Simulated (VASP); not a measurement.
# What goes wrong when the modes of BiTeI are computed with a bad input

Some phonon runs on BiTeI get a fault in the input on purpose. Which of them show, and how? The starting structure is a computed structure from the Materials Project.

Main program and level: VASP 6.6.1; Kohn-Sham DFT with plane waves and PAW; LDA.

### Step 1. Starting point

The structure is trigonal, space group P3m1 (No. 156). The conventional cell has a = 4.396 Å, b = 4.396 Å, c = 7.223 Å, α = 90.00°, β = 90.00°, γ = 120.00°. Bi has 3 Te at 3.05 Å and 3 I at 3.29 Å nearest. Nearest to I lie 3 Bi at 3.29 Å. Nearest to Te lie 3 Bi at 3.05 Å. Farther neighbours and most contacts between anions are not listed.

Coordinates:

```cif
data_structure
_symmetry_space_group_name_H-M 'P 1'
_symmetry_Int_Tables_number 1
_cell_length_a 4.3957
_cell_length_b 4.3957
_cell_length_c 7.2227
_cell_angle_alpha 90.000
_cell_angle_beta 90.000
_cell_angle_gamma 120.000
_cell_volume 120.86
loop_
_atom_site_label
_atom_site_type_symbol
_atom_site_fract_x
_atom_site_fract_y
_atom_site_fract_z
_atom_site_occupancy
Bi1 Bi 0.00000 0.00000 0.92134 1
I2 I 0.33333 0.66667 0.21109 1
Te3 Te 0.66667 0.33333 0.68688 1
```

### Step 2. Reference modes

The cell comes from a relaxation at this level, not shown (107.12 Å³).

File INCAR:

```
SYSTEM = BiTeI
PREC = Accurate
ENCUT = 450
EDIFF = 1E-08
NELM = 100
ISMEAR = 0
SIGMA = 0.03
LREAL = .FALSE.
ALGO = Normal
GGA = CA
NBANDS = 20
LORBIT = 11
LWAVE = .FALSE.
LCHARG = .FALSE.
KPAR = 2
IBRION = 8
LEPSILON = .TRUE.
ISIF = 2
```

File POSCAR:

```
BiTeI
1.0
    4.3032234047      0.0000000000      0.0000000000
   -2.1516117024      3.7267007866      0.0000000000
    0.0000000000      0.0000000000      6.6796109962
Bi I Te
1 1 1
Direct
    0.0000000000      0.0000000000      0.9210321768
    0.3333333333      0.6666666667      0.2321259669
    0.6666666667      0.3333333333      0.6661418463
```

File KPOINTS:

```
Automatic mesh
0
Gamma
8 8 4
0 0 0
```

PAW data sets: Bi_d, I and Te (LDA family, release 64).

Command:

```
> mpirun -np 2 vasp_std
```

What it wrote:

```text
[banner, memory and clock lines left out]
running    2 mpi-ranks, on    1 nodes
 distrk:  each k-point on    1 cores,    2 groups
 distr:  one band on    1 cores,    1 groups

 POSCAR found type information on POSCAR BiI Te
 POSCAR found :  3 types and       3 ions
 LDA part: xc-table for (Slater(with rela. corr.)+CA(PZ))
 , standard interpolation
 POSCAR, INCAR and KPOINTS ok, starting setup
 FFT: planning ... GRIDC
 FFT: planning ... GRID_SOFT
 FFT: planning ... GRID
 WAVECAR not read
 entering main loop
       N       E                     dE             d eps       ncg     rms          rms(c)
DAV:   1     0.206571148638E+03    0.20657E+03   -0.10943E+04  1400   0.121E+03
DAV:   2     0.695499657341E+01   -0.19962E+03   -0.19352E+03  1560   0.298E+02
DAV:   3    -0.109526324484E+02   -0.17908E+02   -0.17529E+02  1700   0.982E+01
DAV:   4    -0.115453411995E+02   -0.59271E+00   -0.59198E+00  1768   0.201E+01
DAV:   5    -0.115623919726E+02   -0.17051E-01   -0.17050E-01  1920   0.310E+00    0.563E+00
DAV:   6    -0.113840310239E+02    0.17836E+00   -0.62152E-01  1932   0.441E+00    0.400E+00
DAV:   7    -0.113765509263E+02    0.74801E-02   -0.10559E-01  1648   0.151E+00    0.134E+00
DAV:   8    -0.113755579190E+02    0.99301E-03   -0.92532E-03  1624   0.654E-01    0.353E-01
DAV:   9    -0.113754105253E+02    0.14739E-03   -0.12353E-03  1648   0.217E-01    0.118E-01
DAV:  10    -0.113754151873E+02   -0.46620E-05   -0.14198E-04  1632   0.640E-02    0.287E-02
DAV:  11    -0.113754172703E+02   -0.20830E-05   -0.13215E-05  2156   0.209E-02    0.137E-02
DAV:  12    -0.113754174973E+02   -0.22697E-06   -0.66778E-07  1668   0.472E-03    0.243E-03
DAV:  13    -0.113754174996E+02   -0.22524E-08   -0.68586E-08  1676   0.205E-03
   1 F= -.11375417E+02 E0= -.11375417E+02  d E =-.123095E-19
 Linear response reoptimize wavefunctions to high precision
DAV:   1    -0.113754175013E+02   -0.17549E-08   -0.28833E-08  1652   0.110E-03
DAV:   2    -0.113754175016E+02   -0.28649E-09   -0.20024E-09  1012   0.270E-04
DAV:   3    -0.113754175015E+02    0.79581E-10   -0.26917E-10   944   0.141E-04
 Linear response G [H, r] |phi>, progress :
  Direction:   1
       N       E                     dE             d eps       ncg     rms
RMM:   1    -0.655905336113E+02   -0.65591E+02    0.12038E+03  1643   0.237E+02
RMM:   2    -0.115295437901E+03   -0.49705E+02   -0.72006E+01  2471   0.502E+01
RMM:   3    -0.116824686840E+03   -0.15292E+01   -0.98212E+00  2720   0.156E+01
RMM:   4    -0.116864939928E+03   -0.40253E-01   -0.89110E-01  2943   0.594E+00
RMM:   5    -0.116856854382E+03    0.80855E-02   -0.13278E-01  2989   0.186E+00
RMM:   6    -0.116855063110E+03    0.17913E-02   -0.75930E-03  3007   0.751E-01
RMM:   7    -0.116855069031E+03   -0.59211E-05    0.67726E-03  3153   0.325E-01
RMM:   8    -0.116856247249E+03   -0.11782E-02   -0.10973E-03  3160   0.149E-01
RMM:   9    -0.116856168265E+03    0.78984E-04   -0.12580E-03  3216   0.600E-02
RMM:  10    -0.116856144241E+03    0.24023E-04    0.96960E-05  3193   0.266E-02
RMM:  11    -0.116856159902E+03   -0.15661E-04    0.74313E-05  3175   0.139E-02
RMM:  12    -0.116856153916E+03    0.59861E-05    0.29868E-04  2963   0.756E-03
RMM:  13    -0.116856156873E+03   -0.29562E-05   -0.41228E-05  2880   0.465E-03
RMM:  14    -0.116856158195E+03   -0.13224E-05    0.13451E-04  2761   0.350E-03
RMM:  15    -0.116856159541E+03   -0.13463E-05   -0.30796E-04  2677   0.300E-03
RMM:  16    -0.116856158730E+03    0.81162E-06   -0.20766E-04  2581   0.271E-03
RMM:  17    -0.116856158804E+03   -0.74585E-07   -0.16958E-04  2500   0.259E-03
RMM:  18    -0.116856161105E+03   -0.23010E-05   -0.88776E-05  2467   0.251E-03
RMM:  19    -0.116856161331E+03   -0.22541E-06   -0.32439E-04  2437   0.247E-03
 Linear response G [H, r] |phi>, progress :
  Direction:   2
       N       E                     dE             d eps       ncg     rms
RMM:   1    -0.663378559598E+02   -0.66338E+02    0.11740E+03  1644   0.236E+02
RMM:   2    -0.115314316547E+03   -0.48976E+02   -0.83501E+01  2465   0.500E+01
RMM:   3    -0.115665950558E+03   -0.35163E+00   -0.91002E+00  2697   0.156E+01
RMM:   4    -0.115714415576E+03   -0.48465E-01   -0.69096E-01  2944   0.606E+00
RMM:   5    -0.115725796552E+03   -0.11381E-01   -0.10249E-01  2957   0.188E+00
RMM:   6    -0.115727849995E+03   -0.20534E-02   -0.17694E-02  2999   0.772E-01
RMM:   7    -0.115728076982E+03   -0.22699E-03   -0.37675E-03  3109   0.336E-01
RMM:   8    -0.115728126960E+03   -0.49978E-04   -0.23130E-04  3152   0.166E-01
RMM:   9    -0.115728154391E+03   -0.27431E-04   -0.10715E-03  3166   0.715E-02
RMM:  10    -0.115728142999E+03    0.11392E-04    0.17144E-03  3210   0.321E-02
RMM:  11    -0.115728144823E+03   -0.18240E-05    0.36503E-04  3129   0.164E-02
RMM:  12    -0.115728140494E+03    0.43284E-05    0.13929E-04  2987   0.959E-03
RMM:  13    -0.115728139784E+03    0.70990E-06    0.67712E-06  2893   0.551E-03
RMM:  14    -0.115728157345E+03   -0.17560E-04   -0.23111E-04  2791   0.388E-03
RMM:  15    -0.115728160387E+03   -0.30423E-05   -0.20726E-04  2664   0.315E-03
RMM:  16    -0.115728158716E+03    0.16713E-05   -0.30166E-04  2571   0.280E-03
RMM:  17    -0.115728158787E+03   -0.70832E-07   -0.10299E-04  2542   0.262E-03
RMM:  18    -0.115728159224E+03   -0.43716E-06   -0.25193E-04  2498   0.252E-03
[...]
RMM:  14    -0.355134224767E+00   -0.19806E-07   -0.63414E-10  2873   0.882E-05    0.394E-06
RMM:  15    -0.355134243367E+00   -0.18601E-07    0.53397E-09  2856   0.714E-05    0.130E-06
RMM:  16    -0.355134246307E+00   -0.29404E-08   -0.60206E-09  2915   0.642E-05    0.517E-07
 first order change of Fermi-energy   0.75963E-01
 force on displaced ion       1 direction 3 :   0.000  -0.000  -8.786
 Born effective charge ion    1 direction 3 :   0.000   0.000   1.942
 Linear response progress:
  Degree of freedom:   3/  6
       N       E                     dE             d eps       ncg     rms          rms(c)
RMM:   1    -0.812832102274E-01   -0.81283E-01    0.55912E-02 12026   0.104E+00
RMM:   2    -0.807165497216E-01    0.56666E-03   -0.22600E-03  8954   0.256E-01    0.369E-02
RMM:   3    -0.808196331482E-01   -0.10308E-03   -0.30090E-04 10490   0.106E-01    0.323E-02
RMM:   4    -0.808547960520E-01   -0.35163E-04   -0.59635E-05 10624   0.378E-02    0.219E-02
RMM:   5    -0.808820155588E-01   -0.27220E-04   -0.56826E-06 10525   0.117E-02    0.102E-02
RMM:   6    -0.809055311170E-01   -0.23516E-04   -0.81689E-07 10446   0.532E-03    0.169E-03
RMM:   7    -0.809072777855E-01   -0.17467E-05    0.65161E-07 10701   0.172E-03    0.440E-04
RMM:   8    -0.809085516210E-01   -0.12738E-05   -0.19066E-06 11089   0.702E-04    0.187E-04
RMM:   9    -0.809087079846E-01   -0.15636E-06   -0.12861E-06 11205   0.294E-04    0.965E-05
RMM:  10    -0.809086287443E-01    0.79240E-07    0.81638E-07 10704   0.134E-04    0.404E-05
RMM:  11    -0.809085219943E-01    0.10675E-06    0.18226E-07 11399   0.666E-05    0.599E-06
RMM:  12    -0.809085220123E-01   -0.17974E-10    0.31743E-08 11006   0.421E-05    0.462E-06
 first order change of Fermi-energy   0.18021E-03
 force on displaced ion       2 direction 1 :  -1.685  -0.000  -0.000
 Born effective charge ion    2 direction 1 :  -2.864   0.000   0.000
 Linear response progress:
  Degree of freedom:   4/  6
       N       E                     dE             d eps       ncg     rms          rms(c)
RMM:   1    -0.988586227624E-01   -0.98859E-01    0.68065E-02  3143   0.108E+00
RMM:   2    -0.980998607318E-01    0.75876E-03   -0.26525E-03  2570   0.259E-01    0.718E-02
RMM:   3    -0.980874048653E-01    0.12456E-04   -0.41292E-04  2738   0.114E-01    0.627E-02
RMM:   4    -0.981166363619E-01   -0.29231E-04   -0.51900E-05  2628   0.402E-02    0.378E-02
RMM:   5    -0.981387300776E-01   -0.22094E-04   -0.13049E-05  2751   0.192E-02    0.666E-03
RMM:   6    -0.981338019432E-01    0.49281E-05   -0.84892E-07  2757   0.516E-03    0.417E-03
RMM:   7    -0.981265695522E-01    0.72324E-05   -0.26795E-07  2646   0.192E-03    0.120E-03
RMM:   8    -0.981282742004E-01   -0.17046E-05   -0.82786E-07  2727   0.717E-04    0.230E-04
RMM:   9    -0.981285297920E-01   -0.25559E-06    0.25871E-07  2612   0.355E-04    0.523E-05
RMM:  10    -0.981285221818E-01    0.76102E-08    0.42790E-07  3047   0.169E-04    0.315E-05
RMM:  11    -0.981284759239E-01    0.46258E-07   -0.59838E-08  2767   0.821E-05    0.128E-05
RMM:  12    -0.981284945395E-01   -0.18616E-07   -0.51459E-08  3057   0.474E-05    0.295E-06
RMM:  13    -0.981284874932E-01    0.70462E-08    0.32685E-10  2830   0.354E-05    0.125E-06
 first order change of Fermi-energy   0.61334E+00
 force on displaced ion       2 direction 3 :   0.000  -0.000  -3.348
 Born effective charge ion    2 direction 3 :   0.000  -0.000  -2.088
 Linear response progress:
  Degree of freedom:   5/  6
       N       E                     dE             d eps       ncg     rms          rms(c)
RMM:   1    -0.480423049831E-01   -0.48042E-01    0.34002E-02 12005   0.933E-01
RMM:   2    -0.471628273806E-01    0.87948E-03   -0.19242E-03  9027   0.242E-01    0.549E-02
RMM:   3    -0.472018291032E-01   -0.39002E-04   -0.23745E-04 10539   0.887E-02    0.412E-02
RMM:   4    -0.472348804591E-01   -0.33051E-04   -0.29137E-05 10711   0.378E-02    0.103E-02
RMM:   5    -0.472450652930E-01   -0.10185E-04   -0.28080E-06 10951   0.113E-02    0.305E-03
RMM:   6    -0.472402615733E-01    0.48037E-05   -0.62036E-07 10263   0.384E-03    0.614E-04
RMM:   7    -0.472398091192E-01    0.45245E-06   -0.52382E-07 11122   0.143E-03    0.345E-04
RMM:   8    -0.472396263851E-01    0.18273E-06    0.11900E-08 10732   0.666E-04    0.734E-05
RMM:   9    -0.472397138363E-01   -0.87451E-07    0.19451E-07 11539   0.225E-04    0.520E-05
RMM:  10    -0.472397057496E-01    0.80867E-08   -0.17551E-07 11127   0.734E-05    0.973E-06
RMM:  11    -0.472397215240E-01   -0.15774E-07   -0.77594E-08 11384   0.370E-05    0.335E-06
RMM:  12    -0.472397141706E-01    0.73534E-08   -0.11447E-07 10211   0.260E-05    0.439E-07
RMM:  13    -0.472397191629E-01   -0.49923E-08   -0.11289E-07  7264   0.213E-05    0.178E-07
RMM:  14    -0.472397168655E-01    0.22974E-08   -0.10207E-07  6173   0.190E-05    0.740E-08
 first order change of Fermi-energy  -0.10501E-03
 force on displaced ion       3 direction 1 :  -4.088  -0.000   0.000
 Born effective charge ion    3 direction 1 :  -2.657  -0.001  -0.000
 Linear response progress:
  Degree of freedom:   6/  6
       N       E                     dE             d eps       ncg     rms          rms(c)
RMM:   1    -0.608919284408E-01   -0.60892E-01    0.38729E-02  3167   0.989E-01
RMM:   2    -0.593414765832E-01    0.15505E-02   -0.20773E-03  2476   0.220E-01    0.599E-02
RMM:   3    -0.591971694481E-01    0.14431E-03   -0.26248E-04  2763   0.947E-02    0.594E-02
RMM:   4    -0.591519764256E-01    0.45193E-04   -0.29394E-05  2750   0.323E-02    0.377E-02
RMM:   5    -0.591105204806E-01    0.41456E-04   -0.22713E-05  2580   0.237E-02    0.756E-03
RMM:   6    -0.591107384778E-01   -0.21800E-06   -0.10744E-06  2514   0.734E-03    0.513E-03
RMM:   7    -0.591083002471E-01    0.24382E-05   -0.22252E-07  2759   0.325E-03    0.112E-03
RMM:   8    -0.591088519236E-01   -0.55168E-06    0.49168E-07  2682   0.125E-03    0.391E-04
RMM:   9    -0.591087566103E-01    0.95313E-07   -0.12576E-07  2783   0.590E-04    0.202E-04
RMM:  10    -0.591088221894E-01   -0.65579E-07   -0.15382E-07  2961   0.238E-04    0.876E-05
RMM:  11    -0.591088715264E-01   -0.49337E-07   -0.66320E-08  2727   0.103E-04    0.926E-06
RMM:  12    -0.591088673850E-01    0.41413E-08   -0.62348E-08  3030   0.469E-05    0.114E-05
 first order change of Fermi-energy  -0.69275E+00
 force on displaced ion       3 direction 3 :   0.000   0.000  -6.608
 Born effective charge ion    3 direction 3 :   0.000  -0.000   0.127
 Born effective charges drift removed
 Linear response finished
```

It took 23 min on 2 MPI ranks of Intel Xeon Platinum 8488C (Sapphire Rapids), shared host; peak memory 1.5 GiB; 45 min of CPU time.

The logs omit lines about the potential files and the build; timing stands in the text.

[end of part 1 of 3]

[Lines on the potential files, build, host, timing and source positions are cut from VASP's logs without a mark.]

[Logs are printed without paths, hosts, clocks, repeated set-up lines and the standing remarks that a program may print on its own settings, such as how far it seeks lower states.]

[Hosts, paths, dates, database ids (printed as entryN), source tags and the programs' standing remarks are cut or masked in the printed files.]
